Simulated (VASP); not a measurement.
# Rb2Pd (I4/mmm) in VASP: single point with r2SCAN

Aim: the single point of Rb2Pd with r2SCAN.

Program: VASP 6.6.1. These are calculated values, not measurements. Logs are shortened: lines on timing, memory, paths and dates and some standing lists are left out, and cuts for length are marked.

## Step 1: The cell of the first run

It takes space group I4/mmm (No. 139, tetragonal). The conventional cell has a = 5.719 Å, b = 5.719 Å, c = 8.573 Å, α = 90.00°, β = 90.00°, γ = 90.00°. Within 4.7 Å of Rb (site symmetry -4m2) lie 4 Pd at 3.57 Å and 6 Rb at 4.04 to 4.29 Å. Pd (site symmetry 4/mmm) has 8 Rb at 3.57 Å within 4.7 Å.

## Step 2: Single point, r2SCAN

POSCAR

```
Rb2Pd
1.0
    0.0000000000      4.0439055976      4.2865399335
    4.0439055976      0.0000000000      4.2865399335
    4.0439055976      4.0439055976      0.0000000000
Rb Pd
2 1
Direct
    0.2500000000      0.2500000000      0.2500000000
    0.7500000000      0.7500000000      0.7500000000
    0.0000000000      0.0000000000      0.0000000000
```

INCAR.step1

```
SYSTEM = Rb2Pd
PREC = Accurate ; ENCUT = 520
ISMEAR = -1 ; SIGMA = 0.1
LREAL = .FALSE. ; LASPH = .TRUE.
NELM = 100 ; NBANDS = 21
GGA = PE ; ALGO = Normal
EDIFF = 1E-4 ; LWAVE = .TRUE.
LCHARG = .FALSE.
```

INCAR.step2

```
SYSTEM = Rb2Pd
PREC = Accurate ; ENCUT = 520
EDIFF = 1E-7 ; ISMEAR = -1
SIGMA = 0.1 ; LREAL = .FALSE.
LASPH = .TRUE. ; NELM = 100
ALGO = Normal ; ISIF = 2
LWAVE = .FALSE. ; LCHARG = .FALSE.
METAGGA = R2SCAN ; LMIXTAU = .TRUE.
NBANDS = 21 ; ISTART = 1
```

KPOINTS

```
regular mesh
0
G
  7 7 7
  0 0 0
```

Potentials or basis: VASP PAW PBE potentials, release 64 (Rb_sv, Pd).

The run is started by

```
cat potpaw_PBE.64/Rb_sv/POTCAR potpaw_PBE.64/Pd/POTCAR > POTCAR
cp INCAR.step1 INCAR
mpirun -np 1 vasp_std > vasp.out
cp INCAR.step2 INCAR
mpirun -np 1 vasp_std > vasp.out
```

OUTCAR:

```text
SYSTEM = Rb2Pd
   PREC = Accurate
   ENCUT = 520
   EDIFF = 1E-7
   ISMEAR = -1
   LREAL = .FALSE.
   LASPH = .TRUE.
   NELM = 100
   ISIF = 2
   METAGGA = R2SCAN
   ISTART = 1

 ion  position               nearest neighbor table
   1  0.250  0.250  0.250-   3 3.57   3 3.57   3 3.57   3 3.57   2 4.04   2 4.04   2 4.04   2 4.04
                             2 4.29   2 4.29
   2  0.750  0.750  0.750-   3 3.57   3 3.57   3 3.57   3 3.57   1 4.04   1 4.04   1 4.04   1 4.04
                             1 4.29   1 4.29
   3  0.000  0.000  0.000-   2 3.57   2 3.57   2 3.57   1 3.57   2 3.57   1 3.57   1 3.57   1 3.57

  LATTYP: Found a body centered tetragonal cell.
 ALAT       =     5.7189461411
 C/A-ratio  =     1.4990663761

  Lattice vectors:

 A1 = (  -4.0439055976,   0.0000000000,   4.2865399335)
 A2 = (   4.0439055976,   0.0000000000,   4.2865399335)
 A3 = (   0.0000000000,   4.0439055976,  -4.2865399335)

Analysis of symmetry for initial positions (statically):
=====================================================================
 Subroutine PRICEL returns:
 Original cell was already a primitive cell.

 Routine SETGRP: Setting up the symmetry group for a
 body centered tetragonal supercell.

 Subroutine GETGRP returns: Found 16 space group operations
 (whereof 16 operations were pure point group operations)
 out of a pool of 16 trial point group operations.

The static configuration has the point symmetry D_4h.

Analysis of symmetry for dynamics (positions and initial velocities):
=====================================================================
 Subroutine PRICEL returns:
 Original cell was already a primitive cell.

 Routine SETGRP: Setting up the symmetry group for a
 body centered tetragonal supercell.

 Subroutine GETGRP returns: Found 16 space group operations
 (whereof 16 operations were pure point group operations)
 out of a pool of 16 trial point group operations.

The dynamic configuration has the point symmetry D_4h.

 Subroutine INISYM returns: Found 16 space group operations
 (whereof 16 operations are pure point group operations),
 and found     1 'primitive' translations

----------------------------------------------------------------------------------------

                                     Primitive cell

  volume of cell :     140.1971

  direct lattice vectors                    reciprocal lattice vectors
     0.000000000  4.043905598  4.286539934    -0.123642847  0.123642847  0.116644195
     4.043905598  0.000000000  4.286539934     0.123642847 -0.123642847  0.116644195
     4.043905598  4.043905598  0.000000000     0.123642847  0.123642847 -0.116644195

  length of vectors
     5.893012564  5.893012564  5.718946141     0.210192710  0.210192710  0.210192710

  position of ions in fractional coordinates (direct lattice)
     0.250000000  0.250000000  0.250000000
     0.750000000  0.750000000  0.750000000
     0.000000000  0.000000000  0.000000000

  ion indices of the primitive-cell ions
   primitive index   ion index
                 1           1
                 2           2
                 3           3

----------------------------------------------------------------------------------------

 KPOINTS: regular mesh

Automatic generation of k-mesh.
 Grid dimensions read from file:
 generate k-points for:    7    7    7

 Generating k-lattice:

  Cartesian coordinates                     Fractional coordinates (reciprocal lattice)
    -0.017663264  0.017663264  0.016663456     0.142857143 -0.000000000  0.000000000
     0.017663264 -0.017663264  0.016663456    -0.000000000  0.142857143  0.000000000
     0.017663264  0.017663264 -0.016663456     0.000000000  0.000000000  0.142857143

  Length of vectors
     0.030027530  0.030027530  0.030027530

  Shift w.r.t. Gamma in fractional coordinates (k-lattice)
     0.000000000  0.000000000  0.000000000

 Subroutine IBZKPT returns following result:
 ===========================================

 Found     40 irreducible k-points:

 Following reciprocal coordinates:
            Coordinates               Weight
  0.000000  0.000000  0.000000      1.000000
  0.142857  0.000000  0.000000      8.000000
  0.285714  0.000000  0.000000      8.000000
  0.428571  0.000000  0.000000      8.000000
  0.142857  0.142857  0.000000      2.000000
  0.285714  0.142857  0.000000      8.000000
[... 16 lines left out ...]
  0.428571  0.285714  0.142857      8.000000
 -0.428571  0.285714  0.142857     16.000000
 [... further k-points ...]
   k-points           NKPTS =     40   k-points in BZ     NKDIM =     40   number of bands    NBANDS=     21
   number of dos      NEDOS =    301   number of ions     NIONS =      3
   total plane-waves  NPLWV = 110592
   dimension x,y,z NGX =    48 NGY =   48 NGZ =   48
   dimension x,y,z NGXF=    96 NGYF=   96 NGZF=   96
   ions per type =               2   1
   NGX,Y,Z   is equivalent  to a cutoff of  13.54, 13.54, 13.95 a.u.
   NGXF,Y,Z  is equivalent  to a cutoff of  27.08, 27.08, 27.91 a.u.
 SYSTEM =  Rb2Pd
   PREC   = accura    normal or accurate (medium, high low for compatibility)
   ISTART =      1    job   : 0-new  1-cont  2-samecut
   ICHARG =      0    charge: 1-file 2-atom 10-const
   ISPIN  =      1    spin polarized calculation?
   LNONCOLLINEAR =      F non collinear calculations
   LSORBIT =      F    spin-orbit coupling
   LASPH  =      T    aspherical Exc in radial PAW
   ENCUT  =  520.0 eV  38.22 Ry    6.18 a.u.  10.96 10.96 10.63*2*pi/ulx,y,z
   NELM   =    100;   NELMIN=  2; NELMDL=  0     # of ELM steps
   EDIFF  = 0.1E-06   stopping-criterion for ELM
   LREAL  =      F    real-space projection
   EDIFFG = 0.1E-05   stopping-criterion for IOM
   NSW    =      0    number of steps for IOM
   IBRION =     -1    ionic relax: 0-MD 1-quasi-New 2-CG
   NFREE  =      0    steps in history (QN), initial steepest desc. (CG)
   ISIF   =      2    stress and relaxation
   ISYM   =      2    0-nonsym 1-usesym 2-fastsym
   POTIM  = 0.5000    time-step for ionic-motion
   TEBEG  =    0.0;   TEEND  =   0.0 temperature during run
   PSTRESS=    0.0 pullay stress
   NELECT =      28.0000    total number of electrons
   NUPDOWN=      -1.0000    fix difference up-down
   EMIN   =  10.00;   EMAX   =-10.00  energy-range for DOS
   EFERMI =   0.00;   METHOD = LEGACY
   ISMEAR =    -1;   SIGMA  =   0.10  broadening in eV -4-tet -1-fermi 0-gaus
   EFERMI_NEDOS =   21; number of points for ismear=-14 and -15
   IALGO  =     38    algorithm
   IMIX   =      4    mixing-type and parameters
     AMIX     =   0.40;   BMIX     =  1.00
     AMIX_MAG =   1.60;   BMIX_MAG =  1.00
  volume/ion in A,a.u.               =      46.73       315.37
  Fermi-wavevector in a.u.,A,eV,Ry     =   0.956932  1.808340 12.459119  0.915719
  Thomas-Fermi vector in A             =   2.085905
   LORBIT       =      0    0 simple, 1 ext, 2 COOP (PROOUT), +10 PAW based schemes
   METAGGA = R2SCAN    functional components
   LHFCALC =     F    Hartree Fock is set to
   AEXX    =    0.0000 exact exchange contribution
   IVDW    =     0    specifies the selected vdW correction
   LEPSILON=     F    determine dielectric tensor
   LRPA    =     F    only Hartree local field effects (RPA)
 non-spin polarized calculation
  energy-cutoff  :      520.00
  volume of cell :      140.20
 maximum number of plane-waves:      3797
 NGX is ok and might be reduce to    48
   NGX = 21   NGY = 21   NGZ = 21

 number of electron      27.9999998 magnetization

 Free energy of the ion-electron system (eV)
  ---------------------------------------------------
  ext. energy  EPLUGINS =         0.00000000
  ---------------------------------------------------
  free energy    TOTEN  =       -50.42994405 eV

  energy without entropy =      -50.42849196  energy(sigma->0) =      -50.42921801

 E-fermi :   1.1203     XC(G=0):  -7.3507

 val. band max:        0.5469584554   @ k =  -0.4286   0.0000   0.4286
 cond. band min:       1.6477914618   @ k =   0.4286   0.0000   0.0000
 fundamental gap:      1.1008330064
 Fermi energy:         1.1202776461

 k-point     1 :       0.0000    0.0000    0.0000
  band No.  band energies     occupation
      1     -27.9999      2.00000
      2     -27.9406      2.00000
      3     -11.7079      2.00000
      4     -11.7079      2.00000
      5     -11.5763      2.00000
      6     -11.4379      2.00000
[... 13 lines left out ...]
     20       5.2638      0.00000
     21       8.1618      0.00000

 k-point     2 :       0.1429    0.0000    0.0000
  band No.  band energies     occupation
      1     -27.9969      2.00000
      2     -27.9435      2.00000
      3     -11.6960      2.00000
      4     -11.6940      2.00000
      5     -11.5709      2.00000
      6     -11.4477      2.00000
[... 13 lines left out ...]
     20       5.8702      0.00000
     21       7.5159      0.00000

 k-point     3 :       0.2857    0.0000    0.0000
  band No.  band energies     occupation
      1     -27.9885      2.00000
      2     -27.9516      2.00000
      3     -11.6622      2.00000
      4     -11.6545      2.00000
      5     -11.5555      2.00000
      6     -11.4830      2.00000
[... 13 lines left out ...]
     20       6.2382      0.00000
     21       6.6318      0.00000

 k-point     4 :       0.4286    0.0000    0.0000
  band No.  band energies     occupation
      1     -27.9765      2.00000
      2     -27.9633      2.00000
      3     -11.6110      2.00000
      4     -11.5960      2.00000
      5     -11.5475      2.00000
      6     -11.5313      2.00000
[... 13 lines left out ...]
     20       5.6618      0.00000
     21       6.1492      0.00000

 k-point     5 :       0.1429    0.1429    0.0000
  band No.  band energies     occupation
      1     -27.9976      2.00000
      2     -27.9428      2.00000
      3     -11.7134      2.00000
      4     -11.7134      2.00000
      5     -11.5367      2.00000
      6     -11.4884      2.00000
[... 13 lines left out ...]
     20       5.9484      0.00000
     21       7.3256      0.00000

 k-point     6 :       0.2857    0.1429    0.0000
  band No.  band energies     occupation
      1     -27.9928      2.00000
      2     -27.9473      2.00000
      3     -11.7064      2.00000
      4     -11.7037      2.00000
      5     -11.5365      2.00000
      6     -11.4987      2.00000
[... 13 lines left out ...]
     20       6.5330      0.00000
     21       6.9285      0.00000

 k-point     7 :       0.4286    0.1429    0.0000
  band No.  band energies     occupation
      1     -27.9834      2.00000
      2     -27.9564      2.00000
      3     -11.6766      2.00000
      4     -11.6661      2.00000
      5     -11.5780      2.00000
      6     -11.4665      2.00000
[... 13 lines left out ...]
     20       6.2055      0.00000
     21       6.5818      0.00000
[... 291 lines left out ...]
      1     -27.9733      2.00000
      2     -27.9663      2.00000
      3     -11.6969      2.00000
      4     -11.6258      2.00000
      5     -11.5531      2.00000
      6     -11.5170      2.00000
[... 13 lines left out ...]
     20       6.2475      0.00000
     21       6.4100      0.00000

 k-point    21 :      -0.2857   -0.0000    0.1429
  band No.  band energies     occupation
      1     -27.9846      2.00000
      2     -27.9553      2.00000
      3     -11.7254      2.00000
      4     -11.5855      2.00000
      5     -11.5553      2.00000
      6     -11.5175      2.00000
[... 13 lines left out ...]
     20       6.2067      0.00000
     21       6.7166      0.00000

 k-point    22 :      -0.1429    0.0000    0.1429
  band No.  band energies     occupation
      1     -27.9930      2.00000
      2     -27.9472      2.00000
      3     -11.7241      2.00000
      4     -11.6482      2.00000
      5     -11.5458      2.00000
      6     -11.4858      2.00000
[... 13 lines left out ...]
     20       6.5370      0.00000
     21       6.9081      0.00000

 k-point    23 :       0.4286    0.2857    0.1429
  band No.  band energies     occupation
      1     -27.9879      2.00000
      2     -27.9519      2.00000
      3     -11.7379      2.00000
      4     -11.6599      2.00000
      5     -11.5883      2.00000
      6     -11.4693      2.00000
[... 13 lines left out ...]
     20       6.3543      0.00000
     21       6.5332      0.00000

 k-point    24 :      -0.4286    0.2857    0.1429
  band No.  band energies     occupation
      1     -27.9795      2.00000
      2     -27.9601      2.00000
      3     -11.7405      2.00000
      4     -11.6223      2.00000
      5     -11.5966      2.00000
      6     -11.5400      2.00000
[... 13 lines left out ...]
     20       6.1792      0.00000
     21       6.2612      0.00000

 [... further k-points ...]
[... 5 lines left out ...]
  --------------------------------------------------------------------------------------
  -------------------------------------------------------------------------------------
  Total       -0.1926925     -0.1926925     -0.9817369      0.0000000      0.0000000      0.0000000
  in kB       -2.2020972     -2.2020972    -11.2193274      0.0000000      0.0000000      0.0000000
  external PRESSURE =      -5.2078406 kB  Pullay stress =       0.0000000 kB

 VOLUME and BASIS-vectors are now :
 -----------------------------------------------------------------------------
  energy-cutoff  :      520.00
  volume of cell :      140.20
      direct lattice vectors                 reciprocal lattice vectors
     0.000000000  4.043905598  4.286539934    -0.123642847  0.123642847  0.116644195
     4.043905598  0.000000000  4.286539934     0.123642847 -0.123642847  0.116644195
     4.043905598  4.043905598  0.000000000     0.123642847  0.123642847 -0.116644195

 POSITION                                       TOTAL-FORCE (eV/Angst)
 -----------------------------------------------------------------------------------
      2.02195      2.02195      2.14327         0.000000      0.000000      0.000000
      6.06586      6.06586      6.42981        -0.000000     -0.000000     -0.000000
      0.00000      0.00000      0.00000        -0.000000      0.000000      0.000000
 -----------------------------------------------------------------------------------
    total drift:                               -0.000000     -0.000000      0.000000

  FREE ENERGIE OF THE ION-ELECTRON SYSTEM (eV)
  ---------------------------------------------------
  free  energy   TOTEN  =       -50.4299440476 eV

  energy  without entropy=      -50.4284919632  energy(sigma->0) =      -50.42921801
```

It took 6.6 min on 1 thread of Intel Xeon 6975P-C (Granite Rapids), shared host; peak memory 0.42 GiB.

Results:

* Free energy: -50.4299 eV
* Pressure: -0.5 GPa
* Band gap on the k mesh: 1.10 eV, indirect (least direct gap 1.23 eV)

Levels at points of the mesh, in eV from the valence-band top:
```csv
k point,band 10,band 11,band 12,band 13,band 14,band 15,band 16,band 17,band 18,band 19
"(0.00, 0.00, 0.00)",-0.67,-0.61,-0.54,-0.54,-0.52,2.53,2.74,2.74,4.42,4.55
```

Caveat: the PAW data sets were made with another functional, which shifts forces and pressure a little. A k mesh can miss the band edges.
